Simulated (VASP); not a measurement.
# Ga15FeP16 (a cell with a defect) in VASP: single point with HSE06

Aim: the single point of Ga15FeP16 (a cell with a defect) with HSE06.

Everything below comes from runs of VASP 6.6.1. Logs are shortened: lines on timing, memory, paths and dates and some standing lists are left out, and cuts for length are marked.

## (1) The cell of the first run

The cell holds a defect, 32 atoms: a = 9.535 Å, b = 9.535 Å, c = 9.535 Å, α = 109.47°, β = 109.47°, γ = 109.47°.

## (2) Single point, HSE06, collinear spin, ferromagnetic start

The input, POSCAR:

```
Ga15FeP16
1.0
   -5.5051284800      5.5051284800     -5.5051284800
    5.5051284800      5.5051284800      5.5051284800
    5.5051284800     -5.5051284800     -5.5051284800
Ga Fe P
15 1 16
Direct
    0.0036288030      0.0036036770      0.0042584690
    0.0036632120      0.2540117150      0.7528425570
   -0.0003371670      0.5001913490      0.4969347770
   -0.0015350160      0.7462699560      0.2501920390
    0.2500588800      0.0001727510      0.7506292060
    0.2503079350      0.2487551290      0.4970149840
    0.2498490800      0.7463521580     -0.0010011580
    0.5002835260     -0.0031345170      0.5008815600
    0.4964331800      0.2489236440      0.2507720730
    0.4963848540      0.5002786150      0.0003354450
    0.5015335100      0.7513756780      0.7481569610
    0.7500453110      0.0002330490      0.2506804860
    0.7522534710      0.2539089900      0.0041298230
    0.7500702550      0.5001772560      0.7506577690
    0.7478944400      0.7515315220      0.5021988260
    0.2500424150      0.5002073930      0.2506650870
    0.0007371900      0.0013113990      0.7515015560
    0.0005330270      0.2504160350      0.4999420940
    0.0066655090      0.5000917810      0.2497792360
    0.0006171670      0.7505618670      0.0010421860
    0.2497177570     -0.0010414350      0.5000886800
    0.2508255280      0.2576832380      0.2514257110
    0.2492537810      0.5001960400      0.0073720260
    0.2502483190      0.7499453350      0.7496549650
    0.4995409300     -0.0008908590      0.2503594250
    0.4993848450      0.2504552700      0.0010023680
    0.4995241410      0.5001342440      0.7503681980
    0.4934511950      0.7427418800      0.4938268370
    0.7507964300      0.0012015940      0.0011900350
    0.7502349980      0.2498262490      0.7507753420
    0.7498336030      0.5002042020      0.5001352000
    0.7492006970      0.7499855370      0.2508322480
```

The input, INCAR.step1:

```
SYSTEM = Ga15FeP16
ALGO = Normal ; EDIFF = 1E-5
ENCUT = 520 ; GGA = PE
ISIF = 2 ; ISMEAR = -1
ISPIN = 2 ; LASPH = .True.
LCHARG = .False. ; LMAXMIX = 4
LORBIT = 11 ; LREAL = Auto
LUSENCCL = .False. ; LWAVE = .True.
MAGMOM = 0 0 0 0 0 0 0 0 0 0 0 0 0 0 0 4 0 0 0 0 0 0 0 0 0 0 0 0 0 0 0 0 ; NBANDS = 168
NELECT = 284.0 ; NELM = 150
NUPDOWN = 4.0 ; PREC = Accurate
SIGMA = 0.01
```

The input, INCAR.step2:

```
SYSTEM = Ga15FeP16
ALGO = Normal ; EDIFF = 1E-6
ENCUT = 520 ; GGA = PE
HFSCREEN = 0.2079 ; ISIF = 2
ISMEAR = -1 ; ISPIN = 2
ISTART = 1 ; LASPH = .True.
LCHARG = .False. ; LHFCALC = .True.
LMAXMIX = 4 ; LORBIT = 11
LREAL = Auto ; LUSENCCL = .False.
LWAVE = .False. ; MAGMOM = 0 0 0 0 0 0 0 0 0 0 0 0 0 0 0 4 0 0 0 0 0 0 0 0 0 0 0 0 0 0 0 0
NBANDS = 168 ; NELECT = 284.0
NELM = 150 ; NUPDOWN = 4.0
PREC = Accurate ; PRECFOCK = Fast
SIGMA = 0.01
```

The input, KPOINTS:

```
k-points
0
Gamma
  1 1 1
  0 0 0
```

Potentials or basis: VASP PAW PBE potentials, release 64 (Ga_d, Fe, P).

Started as:

```
$ cat potpaw_PBE.64/Ga_d/POTCAR potpaw_PBE.64/Fe/POTCAR potpaw_PBE.64/P/POTCAR > POTCAR
$ cp INCAR.step1 INCAR
$ mpirun -np 1 vasp_gam > vasp.out
$ cp INCAR.step2 INCAR
$ mpirun -np 1 vasp_gam > vasp.out
```

OUTCAR:

```text
SYSTEM = Ga15FeP16
   EDIFF = 1E-6
   ENCUT = 520
   GGA = PE
   HFSCREEN = 0.2079
   ISIF = 2
   ISMEAR = -1
   ISPIN = 2
   ISTART = 1
   LASPH = .True.
   LHFCALC = .True.
   LORBIT = 11
   LREAL = Auto
   NELECT = 284.0
   NELM = 150
   NUPDOWN = 4.0
   PREC = Accurate
   PRECFOCK = Fast

 ion  position               nearest neighbor table
   1  0.004  0.004  0.004-  22 2.38  20 2.39  29 2.39  17 2.39
   2  0.004  0.254  0.753-  23 2.37  18 2.39  17 2.40  30 2.40
   3  1.000  0.500  0.497-  19 2.38  31 2.39  24 2.39  18 2.39
   4  0.998  0.746  0.250-  19 2.37  32 2.39  21 2.40  20 2.40
   5  0.250  0.000  0.751-  24 2.38  17 2.38  26 2.38  21 2.38
   6  0.250  0.249  0.497-  22 2.37  21 2.39  18 2.40  27 2.40
[... 24 lines left out ...]
  31  0.750  0.500  0.500-  14 2.39   3 2.39  15 2.40   9 2.40
  32  0.749  0.750  0.251-  12 2.38   4 2.39  10 2.39  15 2.40

  LATTYP: Found a body centered cubic cell.
 ALAT       =    11.0102569600

  Lattice vectors:

 A1 = (  -5.5051284800,   5.5051284800,  -5.5051284800)
 A2 = (   5.5051284800,   5.5051284800,   5.5051284800)
 A3 = (   5.5051284800,  -5.5051284800,  -5.5051284800)

Analysis of symmetry for initial positions (statically):
=====================================================================
 Subroutine PRICEL returns:
 Original cell was already a primitive cell.

 Routine SETGRP: Setting up the symmetry group for a
 body centered cubic supercell.

 Subroutine GETGRP returns: Found  1 space group operations
 (whereof  1 operations were pure point group operations)
 out of a pool of 48 trial point group operations.

The static configuration has the point symmetry C_1 .

Analysis of symmetry for dynamics (positions and initial velocities):
=====================================================================
 Subroutine PRICEL returns:
 Original cell was already a primitive cell.

 Routine SETGRP: Setting up the symmetry group for a
 body centered cubic supercell.

 Subroutine GETGRP returns: Found  1 space group operations
 (whereof  1 operations were pure point group operations)
 out of a pool of 48 trial point group operations.

The dynamic configuration has the point symmetry C_1 .

Analysis of structural, dynamic, and magnetic symmetry:
=====================================================================
 Subroutine PRICEL returns:
 Original cell was already a primitive cell.

 Routine SETGRP: Setting up the symmetry group for a
 body centered cubic supercell.

 Subroutine GETGRP returns: Found  1 space group operations
 (whereof  1 operations were pure point group operations)
 out of a pool of 48 trial point group operations.

The overall configuration has the point symmetry C_1 .

 Subroutine INISYM returns: Found  1 space group operations
 (whereof  1 operations are pure point group operations),
 and found     1 'primitive' translations

----------------------------------------------------------------------------------------

                                     Primitive cell

  volume of cell :     667.3634

  direct lattice vectors                    reciprocal lattice vectors
    -5.505128480  5.505128480 -5.505128480     0.000000000  0.090824402 -0.090824402
     5.505128480  5.505128480  5.505128480     0.090824402  0.090824402  0.000000000
     5.505128480 -5.505128480 -5.505128480     0.090824402  0.000000000 -0.090824402

  length of vectors
     9.535162230  9.535162230  9.535162230     0.128445101  0.128445101  0.128445101

  position of ions in fractional coordinates (direct lattice)
     0.003628803  0.003603677  0.004258469
     0.003663212  0.254011715  0.752842557
     0.999662833  0.500191349  0.496934777
     0.998464984  0.746269956  0.250192039
     0.250058880  0.000172751  0.750629206
     0.250307935  0.248755129  0.497014984
[... 24 lines left out ...]
     0.749833603  0.500204202  0.500135200
     0.749200697  0.749985537  0.250832248

  ion indices of the primitive-cell ions
   primitive index   ion index
                 1           1
                 2           2
                 3           3
                 4           4
                 5           5
                 6           6
[... 24 lines left out ...]
                31          31
                32          32

----------------------------------------------------------------------------------------

 KPOINTS: k-points

Automatic generation of k-mesh.
 Grid dimensions read from file:
 generate k-points for:    1    1    1

 Generating k-lattice:

  Cartesian coordinates                     Fractional coordinates (reciprocal lattice)
     0.000000000  0.090824402 -0.090824402     1.000000000  0.000000000  0.000000000
     0.090824402  0.090824402  0.000000000     0.000000000  1.000000000  0.000000000
     0.090824402  0.000000000 -0.090824402     0.000000000  0.000000000  1.000000000

  Length of vectors
     0.128445101  0.128445101  0.128445101

  Shift w.r.t. Gamma in fractional coordinates (k-lattice)
     0.000000000  0.000000000  0.000000000

 Subroutine IBZKPT returns following result:
 ===========================================

 Found      1 irreducible k-points:

 Following reciprocal coordinates:
            Coordinates               Weight
  0.000000  0.000000  0.000000      1.000000
   k-points           NKPTS =      1   k-points in BZ     NKDIM =      1   number of bands    NBANDS=    168
   number of dos      NEDOS =    301   number of ions     NIONS =     32
   total plane-waves  NPLWV = 373248
   dimension x,y,z NGX =    72 NGY =   72 NGZ =   72
   dimension x,y,z NGXF=   144 NGYF=  144 NGZF=  144
   ions per type =              15   1  16
   NGX,Y,Z   is equivalent  to a cutoff of  12.55, 12.55, 12.55 a.u.
   NGXF,Y,Z  is equivalent  to a cutoff of  25.11, 25.11, 25.11 a.u.
 SYSTEM =  Ga15FeP16
   PREC   = accura    normal or accurate (medium, high low for compatibility)
   ISTART =      1    job   : 0-new  1-cont  2-samecut
   ICHARG =      0    charge: 1-file 2-atom 10-const
   ISPIN  =      2    spin polarized calculation?
   LNONCOLLINEAR =      F non collinear calculations
   LSORBIT =      F    spin-orbit coupling
   LASPH  =      T    aspherical Exc in radial PAW
   ENCUT  =  520.0 eV  38.22 Ry    6.18 a.u.  17.73 17.73 17.73*2*pi/ulx,y,z
   NELM   =    150;   NELMIN=  2; NELMDL=  0     # of ELM steps
   EDIFF  = 0.1E-05   stopping-criterion for ELM
   LREAL  =      T    real-space projection
   EDIFFG = 0.1E-04   stopping-criterion for IOM
   NSW    =      0    number of steps for IOM
   IBRION =     -1    ionic relax: 0-MD 1-quasi-New 2-CG
   NFREE  =      0    steps in history (QN), initial steepest desc. (CG)
   ISIF   =      2    stress and relaxation
   ISYM   =      3    0-nonsym 1-usesym 2-fastsym
   POTIM  = 0.5000    time-step for ionic-motion
   TEBEG  =    0.0;   TEEND  =   0.0 temperature during run
   PSTRESS=    0.0 pullay stress
   NELECT =     284.0000    total number of electrons
   NUPDOWN=       4.0000    fix difference up-down
   EMIN   =  10.00;   EMAX   =-10.00  energy-range for DOS
   EFERMI =   0.00;   METHOD = LEGACY
   ISMEAR =    -1;   SIGMA  =   0.01  broadening in eV -4-tet -1-fermi 0-gaus
   EFERMI_NEDOS =   21; number of points for ismear=-14 and -15
   IALGO  =     38    algorithm
   IMIX   =      1    mixing-type and parameters
     AMIX     =   0.40;   BMIX     =  1.00
     AMIX_MAG =   1.60;   BMIX_MAG =  1.00
  volume/ion in A,a.u.               =      20.86       140.74
  Fermi-wavevector in a.u.,A,eV,Ry     =   1.231384  2.326978 20.630601  1.516306
  Thomas-Fermi vector in A             =   2.366196
   LORBIT       =     11    0 simple, 1 ext, 2 COOP (PROOUT), +10 PAW based schemes
   GGA     = PE    functional components
   LHFCALC =     T    Hartree Fock is set to
   PRECFOCK=fast      Normal, Fast or Accurate (Low or Medium for compatibility)
   ENCUT4O =  -1.0   cutoff for four orbital integrals eV
   NKREDX  =     1    reduce k-point grid by
   NKREDY  =     1    reduce k-point grid by
   NKREDZ  =     1    reduce k-point grid by
   AEXX    =    0.2500 exact exchange contribution
   HFSCREEN=    0.2079 screening length (either q_TF or 0.3 A-1)
   HFSCREENC=   0.2079 screening length for correlation (either q_TF or 0.3 A-1)
   ENCUTFOCK=  -1.0 apply spherical cutoff to Coloumb kernel
   IVDW    =     0    specifies the selected vdW correction
   LEPSILON=     F    determine dielectric tensor
   LRPA    =     F    only Hartree local field effects (RPA)
 spin polarized calculation
  energy-cutoff  :      520.00
  volume of cell :      667.36
 maximum number of plane-waves:      8979
 NGX is ok and might be reduce to    70
  NGX = 36; NGY = 36; NGZ = 36

 number of electron     284.0000035 magnetization       3.9999996

 Free energy of the ion-electron system (eV)
  ---------------------------------------------------
  ext. energy  EPLUGINS =         0.00000000
  ---------------------------------------------------
  free energy    TOTEN  =      -172.92487259 eV

  energy without entropy =     -172.92487259  energy(sigma->0) =     -172.92487259

 E-fermi :   3.9902     XC(G=0):  -8.0491

 val. band max:        4.1416911551   @ k =   0.0000   0.0000   0.0000
 cond. band min:       5.9287088227   @ k =   0.0000   0.0000   0.0000
 fundamental gap:      1.7870176676
 Fermi energy:         4.4260003520

 spin component 1

 k-point     1 :       0.0000    0.0000    0.0000
  band No.  band energies     occupation
      1     -13.3051      1.00000
      2     -13.3041      1.00000
      3     -13.3040      1.00000
      4     -13.2860      1.00000
      5     -13.2859      1.00000
      6     -13.2839      1.00000
[... 146 lines left out ...]
    153       7.8418      0.00000
    154       7.8512      0.00000
 Fermi energy:         3.9901887224

 spin component 2

 k-point     1 :       0.0000    0.0000    0.0000
  band No.  band energies     occupation
      1     -13.3033      1.00000
      2     -13.3014      1.00000
      3     -13.3013      1.00000
      4     -13.2842      1.00000
      5     -13.2840      1.00000
      6     -13.2823      1.00000
[... 146 lines left out ...]
    153       7.8594      0.00000
    154       7.8704      0.00000
 [bands above 154 left out]

------------------------ aborting loop because EDIFF is reached ----------------------------------------

  FORCE on cell =-STRESS in cart. coord.  units (eV):
  Direction    XX          YY          ZZ          XY          YZ          ZX
  --------------------------------------------------------------------------------------
  -------------------------------------------------------------------------------------
  Total        1.5706117      1.5809290      3.0708651     -0.0855143      0.1048695      0.0844017
  in kB        3.7706572      3.7954264      7.3724010     -0.2052991      0.2517662      0.2026281
  external PRESSURE =       4.9794949 kB  Pullay stress =       0.0000000 kB

 VOLUME and BASIS-vectors are now :
 -----------------------------------------------------------------------------
  energy-cutoff  :      520.00
  volume of cell :      667.36
      direct lattice vectors                 reciprocal lattice vectors
    -5.505128480  5.505128480 -5.505128480     0.000000000  0.090824402 -0.090824402
     5.505128480  5.505128480  5.505128480     0.090824402  0.090824402  0.000000000
     5.505128480 -5.505128480 -5.505128480     0.090824402  0.000000000 -0.090824402

 POSITION                                       TOTAL-FORCE (eV/Angst)
 -----------------------------------------------------------------------------------
      0.02331      0.01637     -0.02358         0.044432      0.048244     -0.012683
      5.52270     -2.72596     -2.76629         0.044028      0.020400     -0.024844
     -0.01396      5.52120     -5.48534        -0.049505      0.047345      0.008706
     -0.01103      8.22765     -2.76571        -0.041080     -0.024180     -0.024150
      2.75665     -2.75475     -5.50797        -0.001070      0.002476      0.003443
      2.72758      0.01127     -2.74468        -0.018260      0.043758      0.028133
[... 24 lines left out ...]
      1.37907      4.12831     -4.12755         0.010226     -0.017124      0.008502
      1.38518      6.87235     -1.37654         0.011972      0.003712      0.032136
 -----------------------------------------------------------------------------------
    total drift:                                0.007918     -0.011399     -0.006855

  FREE ENERGIE OF THE ION-ELECTRON SYSTEM (eV)
  ---------------------------------------------------
  free  energy   TOTEN  =      -172.9248725881 eV

  energy  without entropy=     -172.9248725881  energy(sigma->0) =     -172.92487259

 total charge

# of ion       s       p       d       tot
------------------------------------------
    1        0.818   0.818  10.025  11.661
    2        0.820   0.821  10.025  11.666
    3        0.818   0.818  10.025  11.661
    4        0.820   0.821  10.025  11.666
    5        0.818   0.827  10.028  11.673
    6        0.820   0.821  10.025  11.666
[... 24 lines left out ...]
   31        1.001   1.556   0.000   2.557
   32        1.000   1.559   0.000   2.559
--------------------------------------------------
tot         28.757  37.787 156.488 223.032

 magnetization (x)

# of ion       s       p       d       tot
------------------------------------------
    1        0.002   0.005   0.003   0.009
    2       -0.001   0.001   0.003   0.002
    3        0.002   0.005   0.003   0.009
    4       -0.001   0.001   0.003   0.002
    5       -0.001   0.002   0.000   0.001
    6       -0.001   0.001   0.003   0.002
[... 24 lines left out ...]
   31        0.001   0.013   0.000   0.013
   32        0.000   0.009   0.000   0.009
--------------------------------------------------
tot          0.031   0.307   3.222   3.560
```

It took 6.8 min on 1 × NVIDIA H100 80GB with 1 thread of Intel Xeon Platinum 8481C at 2.70GHz (Sapphire Rapids), shared host; peak memory 1.7 GiB.

What came out:

| Property | Result |
| --- | --- |
| Free energy | -172.9249 eV |
| Largest force | 0.663 eV/Å |
| Net moment | 4.00 μB per cell |
| Site moments | Ga +0.01, +0.00 (each value once); Fe +3.30; P +0.01, +0.02 (each value once) μB |
| Valence electrons inside the program's atomic spheres | Ga 11.66, 11.67 (each value once); Fe 7.06; P 2.56, 2.57 (each value once) |

Forces on the atoms (eV/Å):
```
Ga   0.044  0.048 -0.013
Ga   0.044  0.020 -0.025
Ga  -0.050  0.047  0.009
Ga  -0.041 -0.024 -0.024
Ga  -0.001  0.002  0.003
Ga  -0.018  0.044  0.028
Ga  -0.021 -0.043 -0.024
Ga  -0.051 -0.046 -0.013
Ga   0.042 -0.023  0.022
Ga   0.044 -0.046  0.011
Ga  -0.040  0.023  0.025
Ga  -0.005  0.001  0.004
Ga   0.022  0.045 -0.023
Ga  -0.002  0.002  0.002
Ga   0.021 -0.041  0.027
Fe   0.001 -0.001 -0.001
P    0.000  0.013 -0.034
P   -0.009 -0.006  0.034
P    0.361 -0.358  0.414
P   -0.014 -0.018 -0.009
P    0.002 -0.013 -0.037
P   -0.360 -0.361 -0.413
P   -0.363  0.363  0.419
P    0.004  0.009  0.029
P   -0.012  0.005 -0.035
P    0.000 -0.013  0.033
P   -0.015  0.015  0.008
P    0.364  0.356 -0.413
P    0.013 -0.004 -0.037
P    0.017  0.017 -0.009
P    0.010 -0.017  0.009
P    0.012  0.004  0.032
```

Caveat: the k points lie up to 0.81 Å⁻¹ apart, too coarse for converged energies, forces and pressures; the cell carries a net charge on a neutralising background, which shifts energy and pressure; the cell is charged against a uniform background, so pressure and absolute levels hang on convention; the PAW data sets were made with another functional, which shifts forces and pressure a little; the total moment is fixed, so each spin has its own Fermi level and the state may be an excited one.
